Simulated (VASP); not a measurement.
# Mo2C (P-3m1) in VASP: notebook

Runs on Mo2C. Level: r2SCAN. Tasks: single point, relaxation of cell and atoms.

Everything below comes from runs of VASP 6.6.1. Logs are shortened: lines on timing, memory, paths and dates and some standing lists are left out, and cuts for length are marked.

**1. The cell of the first run**

The structure is trigonal, space group P-3m1 (No. 164). The conventional cell has a = 3.061 Å, b = 3.061 Å, c = 4.617 Å, α = 90.00°, β = 90.00°, γ = 120.00°. Within 2.8 Å of Mo (site symmetry 3m) lie 3 C at 2.11 Å. C (site symmetry -3m) has 6 Mo at 2.11 Å within 2.8 Å.

**2. Single point, r2SCAN**

POSCAR

```
Mo2C
1.0
    3.0613913656      0.0000000000      0.0000000000
   -1.5306956828      2.6512426935      0.0000000000
    0.0000000000      0.0000000000      4.6173998922
Mo C
2 1
Direct
    0.3333333333      0.6666666667      0.2495097571
    0.6666666667      0.3333333333      0.7504902429
    0.0000000000      0.0000000000      0.5000000000
```

INCAR.step1

```
SYSTEM = Mo2C
PREC = Accurate
ENCUT = 520
ISMEAR = 1
SIGMA = 0.1
LREAL = .FALSE.
LASPH = .TRUE.
NELM = 60
NBANDS = 23
GGA = PE
ALGO = Normal
EDIFF = 1E-4
LWAVE = .TRUE.
LCHARG = .FALSE.
```

INCAR.step2

```
SYSTEM = Mo2C
PREC = Accurate
ENCUT = 520
EDIFF = 1E-6
ISMEAR = 1
SIGMA = 0.1
LREAL = .FALSE.
LASPH = .TRUE.
NELM = 60
ALGO = Normal
ISIF = 2
LWAVE = .FALSE.
LCHARG = .FALSE.
METAGGA = R2SCAN
LMIXTAU = .TRUE.
NBANDS = 23
ISTART = 1
```

KPOINTS

```
regular mesh
0
G
  8 8 5
  0 0 0
```

Potentials or basis: VASP PAW PBE potentials, release 64 (Mo_sv, C).

The run is started by

```sh
cat potpaw_PBE.64/Mo_sv/POTCAR potpaw_PBE.64/C/POTCAR > POTCAR
cp INCAR.step1 INCAR
mpirun -np 1 vasp_std > vasp.out
cp INCAR.step2 INCAR
mpirun -np 1 vasp_std > vasp.out
```

OUTCAR:

```text
SYSTEM = Mo2C
   PREC = Accurate
   ENCUT = 520
   EDIFF = 1E-6
   ISMEAR = 1
   LREAL = .FALSE.
   LASPH = .TRUE.
   NELM = 60
   ISIF = 2
   METAGGA = R2SCAN
   ISTART = 1

 ion  position               nearest neighbor table
   1  0.333  0.667  0.250-   3 2.11   3 2.11   3 2.11   2 2.90   2 2.90   2 2.90   2 2.91   2 2.91
                             2 2.91
   2  0.667  0.333  0.750-   3 2.11   3 2.11   3 2.11   1 2.90   1 2.90   1 2.90   1 2.91   1 2.91
                             1 2.91
   3  0.000  0.000  0.500-   1 2.11   2 2.11   1 2.11   2 2.11   2 2.11   1 2.11

  LATTYP: Found a hexagonal cell.
 ALAT       =     3.0613913656
 C/A-ratio  =     1.5082684116

  Lattice vectors:

 A1 = (   3.0613913656,   0.0000000000,   0.0000000000)
 A2 = (  -1.5306956828,   2.6512426935,   0.0000000000)
 A3 = (   0.0000000000,   0.0000000000,   4.6173998922)

Analysis of symmetry for initial positions (statically):
=====================================================================
 Subroutine PRICEL returns:
 Original cell was already a primitive cell.

 Routine SETGRP: Setting up the symmetry group for a
 hexagonal supercell.

 Subroutine GETGRP returns: Found 12 space group operations
 (whereof 12 operations were pure point group operations)
 out of a pool of 24 trial point group operations.

The static configuration has the point symmetry D_3d.

Analysis of symmetry for dynamics (positions and initial velocities):
=====================================================================
 Subroutine PRICEL returns:
 Original cell was already a primitive cell.

 Routine SETGRP: Setting up the symmetry group for a
 hexagonal supercell.

 Subroutine GETGRP returns: Found 12 space group operations
 (whereof 12 operations were pure point group operations)
 out of a pool of 24 trial point group operations.

The dynamic configuration has the point symmetry D_3d.

 Subroutine INISYM returns: Found 12 space group operations
 (whereof 12 operations are pure point group operations),
 and found     1 'primitive' translations

----------------------------------------------------------------------------------------

                                     Primitive cell

  volume of cell :      37.4771

  direct lattice vectors                    reciprocal lattice vectors
     3.061391366  0.000000000  0.000000000     0.326648860  0.188590807  0.000000000
    -1.530695683  2.651242693  0.000000000     0.000000000  0.377181615  0.000000000
     0.000000000  0.000000000  4.617399892     0.000000000  0.000000000  0.216572102

  length of vectors
     3.061391366  3.061391366  4.617399892     0.377181615  0.377181615  0.216572102

  position of ions in fractional coordinates (direct lattice)
     0.333333333  0.666666667  0.249509757
     0.666666667  0.333333333  0.750490243
     0.000000000  0.000000000  0.500000000

  ion indices of the primitive-cell ions
   primitive index   ion index
                 1           1
                 2           2
                 3           3

----------------------------------------------------------------------------------------

 KPOINTS: regular mesh

Automatic generation of k-mesh.
 Grid dimensions read from file:
 generate k-points for:    8    8    5

 Generating k-lattice:

  Cartesian coordinates                     Fractional coordinates (reciprocal lattice)
     0.040831108  0.023573851  0.000000000     0.125000000  0.000000000  0.000000000
     0.000000000  0.047147702  0.000000000     0.000000000  0.125000000  0.000000000
     0.000000000  0.000000000  0.043314420     0.000000000  0.000000000  0.200000000

  Length of vectors
     0.047147702  0.047147702  0.043314420

  Shift w.r.t. Gamma in fractional coordinates (k-lattice)
     0.000000000  0.000000000  0.000000000

 Subroutine IBZKPT returns following result:
 ===========================================

 Found     40 irreducible k-points:

 Following reciprocal coordinates:
            Coordinates               Weight
  0.000000  0.000000  0.000000      1.000000
  0.125000  0.000000  0.000000      6.000000
  0.250000  0.000000  0.000000      6.000000
  0.375000 -0.000000  0.000000      6.000000
  0.500000  0.000000  0.000000      3.000000
  0.125000  0.125000  0.000000      6.000000
[... 16 lines left out ...]
 -0.125000  0.500000  0.200000     12.000000
  0.250000  0.250000  0.200000     12.000000
 [... further k-points ...]
   k-points           NKPTS =     40   k-points in BZ     NKDIM =     40   number of bands    NBANDS=     23
   number of dos      NEDOS =    301   number of ions     NIONS =      3
   total plane-waves  NPLWV =  20736
   dimension x,y,z NGX =    24 NGY =   24 NGZ =   36
   dimension x,y,z NGXF=    48 NGYF=   48 NGZF=   72
   ions per type =               2   1
   NGX,Y,Z   is equivalent  to a cutoff of  13.03, 13.03, 12.96 a.u.
   NGXF,Y,Z  is equivalent  to a cutoff of  26.07, 26.07, 25.92 a.u.
 SYSTEM =  Mo2C
   PREC   = accura    normal or accurate (medium, high low for compatibility)
   ISTART =      1    job   : 0-new  1-cont  2-samecut
   ICHARG =      0    charge: 1-file 2-atom 10-const
   ISPIN  =      1    spin polarized calculation?
   LNONCOLLINEAR =      F non collinear calculations
   LSORBIT =      F    spin-orbit coupling
   LASPH  =      T    aspherical Exc in radial PAW
   ENCUT  =  520.0 eV  38.22 Ry    6.18 a.u.   5.69  5.69  8.59*2*pi/ulx,y,z
   NELM   =     60;   NELMIN=  2; NELMDL=  0     # of ELM steps
   EDIFF  = 0.1E-05   stopping-criterion for ELM
   LREAL  =      F    real-space projection
[... 7 lines left out ...]
   TEBEG  =    0.0;   TEEND  =   0.0 temperature during run
   PSTRESS=    0.0 pullay stress
   NELECT =      32.0000    total number of electrons
   NUPDOWN=      -1.0000    fix difference up-down
   EMIN   =  10.00;   EMAX   =-10.00  energy-range for DOS
   EFERMI =   0.00;   METHOD = LEGACY
   ISMEAR =     1;   SIGMA  =   0.10  broadening in eV -4-tet -1-fermi 0-gaus
   EFERMI_NEDOS =   21; number of points for ismear=-14 and -15
   IALGO  =     38    algorithm
   IMIX   =      4    mixing-type and parameters
     AMIX     =   0.40;   BMIX     =  1.00
     AMIX_MAG =   1.60;   BMIX_MAG =  1.00
  volume/ion in A,a.u.               =      12.49        84.30
  Fermi-wavevector in a.u.,A,eV,Ry     =   1.553112  2.934957 32.819403  2.412158
  Thomas-Fermi vector in A             =   2.657390
   LORBIT       =      0    0 simple, 1 ext, 2 COOP (PROOUT), +10 PAW based schemes
   METAGGA = R2SCAN    functional components
   LHFCALC =     F    Hartree Fock is set to
   AEXX    =    0.0000 exact exchange contribution
   IVDW    =     0    specifies the selected vdW correction
   LEPSILON=     F    determine dielectric tensor
   LRPA    =     F    only Hartree local field effects (RPA)
 non-spin polarized calculation
 Methfessel and Paxton  Order N= 1 SIGMA  =   0.10
  energy-cutoff  :      520.00
  volume of cell :       37.48
 maximum number of plane-waves:      1037
 NGX is ok and might be reduce to    24
   NGX = 11   NGY = 11   NGZ = 17

 number of electron      31.9999993 magnetization

 Free energy of the ion-electron system (eV)
  ---------------------------------------------------
  ext. energy  EPLUGINS =         0.00000000
  ---------------------------------------------------
  free energy    TOTEN  =       -62.28855005 eV

  energy without entropy =      -62.28850654  energy(sigma->0) =      -62.28853554

 E-fermi :  12.2473     XC(G=0): -14.4412

 val. band max:       12.2106939504   @ k =   0.1250   0.1250   0.4000
 cond. band min:      12.2813806732   @ k =   0.0000   0.2500   0.2000
 fundamental gap:      0.0706867229
 Fermi energy:        12.2472689698

 k-point     1 :       0.0000    0.0000    0.0000
  band No.  band energies     occupation
      1     -51.3198      2.00000
      2     -51.1319      2.00000
      3     -25.1995      2.00000
      4     -24.4258      2.00000
      5     -24.4258      2.00000
      6     -24.2633      2.00000
[... 15 lines left out ...]
     22      19.4880      0.00000
     23      19.4880      0.00000

 k-point     2 :       0.1250    0.0000    0.0000
  band No.  band energies     occupation
      1     -51.3036      2.00000
      2     -51.1282      2.00000
      3     -25.1511      2.00000
      4     -24.5146      2.00000
      5     -24.4610      2.00000
      6     -24.3476      2.00000
[... 15 lines left out ...]
     22      18.8530      0.00000
     23      19.2829      0.00000

 k-point     3 :       0.2500    0.0000    0.0000
  band No.  band energies     occupation
      1     -51.2621      2.00000
      2     -51.1218      2.00000
      3     -25.0215      2.00000
      4     -24.7290      2.00000
      5     -24.5418      2.00000
      6     -24.5379      2.00000
[... 15 lines left out ...]
     22      18.0639      0.00000
     23      18.5315      0.00000

 k-point     4 :       0.3750   -0.0000    0.0000
  band No.  band energies     occupation
      1     -51.2140      2.00000
      2     -51.1218      2.00000
      3     -24.9558      2.00000
      4     -24.8439      2.00000
      5     -24.7221      2.00000
      6     -24.6081      2.00000
[... 15 lines left out ...]
     22      17.1434      0.00000
     23      19.2327      0.00000

 k-point     5 :       0.5000    0.0000    0.0000
  band No.  band energies     occupation
      1     -51.1889      2.00000
      2     -51.1269      2.00000
      3     -25.0387      2.00000
      4     -24.8117      2.00000
      5     -24.7334      2.00000
      6     -24.6360      2.00000
[... 434 lines left out ...]
 k-point    22 :       0.3750    0.1250    0.2000
  band No.  band energies     occupation
      1     -51.1831      2.00000
      2     -51.1327      2.00000
      3     -25.0688      2.00000
      4     -24.8606      2.00000
      5     -24.6998      2.00000
      6     -24.5471      2.00000
[... 15 lines left out ...]
     22      17.6489      0.00000
     23      20.8655      0.00000

 k-point    23 :      -0.1250    0.5000    0.2000
  band No.  band energies     occupation
      1     -51.1832      2.00000
      2     -51.1326      2.00000
      3     -25.0427      2.00000
      4     -24.8979      2.00000
      5     -24.6881      2.00000
      6     -24.5652      2.00000
[... 15 lines left out ...]
     22      16.9868      0.00000
     23      19.9530      0.00000

 k-point    24 :       0.2500    0.2500    0.2000
  band No.  band energies     occupation
      1     -51.1833      2.00000
      2     -51.1325      2.00000
      3     -24.9627      2.00000
      4     -24.9159      2.00000
      5     -24.6942      2.00000
      6     -24.5706      2.00000
[... 15 lines left out ...]
     22      17.8076      0.00000
     23      20.1916      0.00000

 [... further k-points ...]

------------------------ aborting loop because EDIFF is reached ----------------------------------------

  FORCE on cell =-STRESS in cart. coord.  units (eV):
  Direction    XX          YY          ZZ          XY          YZ          ZX
  --------------------------------------------------------------------------------------
  -------------------------------------------------------------------------------------
  Total        0.2354096      0.2354096      0.2473979      0.0000000      0.0000000      0.0000000
  in kB       10.0639592     10.0639592     10.5764714      0.0000000      0.0000000      0.0000000
  external PRESSURE =      10.2347966 kB  Pullay stress =       0.0000000 kB

 VOLUME and BASIS-vectors are now :
 -----------------------------------------------------------------------------
  energy-cutoff  :      520.00
  volume of cell :       37.48
      direct lattice vectors                 reciprocal lattice vectors
     3.061391366  0.000000000  0.000000000     0.326648860  0.188590807  0.000000000
    -1.530695683  2.651242693  0.000000000     0.000000000  0.377181615  0.000000000
     0.000000000  0.000000000  4.617399892     0.000000000  0.000000000  0.216572102

 POSITION                                       TOTAL-FORCE (eV/Angst)
 -----------------------------------------------------------------------------------
     -0.00000      1.76750      1.15209         0.000000     -0.000000     -0.053465
      1.53070      0.88375      3.46531        -0.000000      0.000000      0.053465
      0.00000      0.00000      2.30870         0.000000      0.000000      0.000000
 -----------------------------------------------------------------------------------
    total drift:                                0.000000     -0.000000      0.000000

  FREE ENERGIE OF THE ION-ELECTRON SYSTEM (eV)
  ---------------------------------------------------
  free  energy   TOTEN  =       -62.2885500458 eV

  energy  without entropy=      -62.2885065393  energy(sigma->0) =      -62.28853554
```

Run time: 40 s. Hardware: 1 thread of Intel Xeon 6975P-C (Granite Rapids), shared host; peak memory 0.18 GiB.

What came out:

| Quantity | Value |
| --- | --- |
| Free energy | -62.2886 eV |
| Pressure | 1.0 GPa |
| Largest force | 0.053 eV/Å |
| Band gap on the k mesh | zero (band 16 reaches 13.67 eV, above the bottom of band 17 at 11.10 eV) |

Forces on the atoms (eV/Å):
```
Mo   0.000  0.000 -0.053
Mo   0.000  0.000  0.053
C    0.000  0.000  0.000
```

Levels at points of the mesh, in eV from the Fermi level:
```tsv
k point	band 13	band 14	band 15	band 16	band 17	band 18	band 19	band 20
(0.00, 0.00, 0.00)	-2.72	-1.25	-1.25	-1.21	-1.14	-1.14	0.62	0.62
(0.50, 0.00, 0.00)	-4.98	-2.89	-1.36	1.21	2.04	2.71	2.73	3.01
```

Caveat: the PAW data sets were made with another functional, which shifts forces and pressure a little.

**3. Relaxation of cell and atoms, r2SCAN**

POSCAR

```
Mo2C
1.0
    3.0560500000      0.0000000000      0.0000000000
   -1.5280250000      2.6466169352      0.0000000000
    0.0000000000      0.0000000000      4.6389570000
Mo C
2 1
Direct
    0.3333330000      0.6666670000      0.2497680000
    0.6666670000      0.3333330000      0.7502320000
    0.0000000000      0.0000000000      0.5000000000
```

INCAR.step1

```
PREC = Accurate
ENCUT = 600
ISMEAR = 1
SIGMA = 0.1
LREAL = F
LASPH = T
NELM = 80
GGA = PE
ALGO = Normal
EDIFF = 1E-4
LWAVE = T
LCHARG = F
```

INCAR.step2

```
PREC = Accurate
ENCUT = 600
EDIFF = 1E-7
ISMEAR = 1
SIGMA = 0.1
LREAL = F
LASPH = T
NELM = 80
ALGO = Normal
ISIF = 3
LWAVE = F
LCHARG = F
METAGGA = R2SCAN
LMIXTAU = T
IBRION = 2
NSW = 50
EDIFFG = -0.01
ISTART = 1
```

KPOINTS

```
Automatic mesh
0
Gamma
  8 8 5
```

Potentials or basis: VASP PAW PBE potentials, release 64 (Mo_sv, C).

The run is started by

```sh
cat potpaw_PBE.64/Mo_sv/POTCAR potpaw_PBE.64/C/POTCAR > POTCAR
cp INCAR.step1 INCAR
mpirun -np 1 vasp_std > vasp.out
cp INCAR.step2 INCAR
mpirun -np 1 vasp_std > vasp.out
```

Run time: 2.8 min. Hardware: 1 thread of Intel Xeon 6975P-C (Granite Rapids), shared host; peak memory 0.19 GiB.

The run converged. Its results:

```
Free energy                            : -62.2867 eV
Relaxed volume                         : 12.52 Å³/atom
Relaxed cell                           : a = 3.064 Å, b = 3.064 Å, c = 4.622 Å, α = 90.00°, β = 90.00°, γ = 120.00°
Space group after relaxing (to 0.05 Å) : P-3m1 (No. 164)
Energy gained by relaxing              : 0.4 meV/atom
Ionic steps                            : 5
Pressure after relaxing                : 0.0 GPa
Largest force after relaxing           : 0.009 eV/Å
Band gap on the k mesh                 : zero (band 16 reaches 13.62 eV, above the bottom of band 17 at 11.07 eV)
```

Forces in eV/Å, atoms in the order of the input:
```
Mo   0.000  0.000  0.009
Mo   0.000  0.000 -0.009
C    0.000  0.000  0.000
```

The path:
| step | energy change (eV) | largest force (eV/Å) | pressure (GPa) | volume (Å³) |
| --- | --- | --- | --- | --- |
| 1 | 0.0000 | 0.0884 | 0.64 | 37.52 |
| 2 | 0.0004 | 0.1233 | -1.91 | 37.79 |
| 3 | -0.0009 | 0.0069 | -0.55 | 37.65 |
| 4 | -0.0010 | 0.0130 | 0.50 | 37.51 |
| 5 | -0.0012 | 0.0095 | 0.01 | 37.57 |

Final structure:
```cif
data_structure
_symmetry_space_group_name_H-M 'P 1'
_symmetry_Int_Tables_number 1
_cell_length_a 3.0636
_cell_length_b 3.0636
_cell_length_c 4.6224
_cell_angle_alpha 90.000
_cell_angle_beta 90.000
_cell_angle_gamma 120.000
_cell_volume 37.57
loop_
_atom_site_label
_atom_site_type_symbol
_atom_site_fract_x
_atom_site_fract_y
_atom_site_fract_z
_atom_site_occupancy
Mo1 Mo 0.33333 0.66667 0.24924 1
Mo2 Mo 0.66667 0.33333 0.75076 1
C1 C 0.00000 0.00000 0.50000 1
```

Levels at points of the mesh, in eV from the Fermi level:
| k point | band 12 | band 13 | band 14 | band 15 | band 16 | band 17 | band 18 | band 19 | band 20 |
| --- | --- | --- | --- | --- | --- | --- | --- | --- | --- |
| (0.00, 0.00, 0.00) | -5.30 | -2.73 | -1.25 | -1.25 | -1.21 | -1.13 | -1.13 | 0.61 | 0.61 |
| (0.50, 0.00, 0.00) | -5.30 | -4.97 | -2.89 | -1.36 | 1.21 | 2.03 | 2.69 | 2.71 | 3.01 |

Caveat: the PAW data sets were made with another functional, which shifts forces and pressure a little.
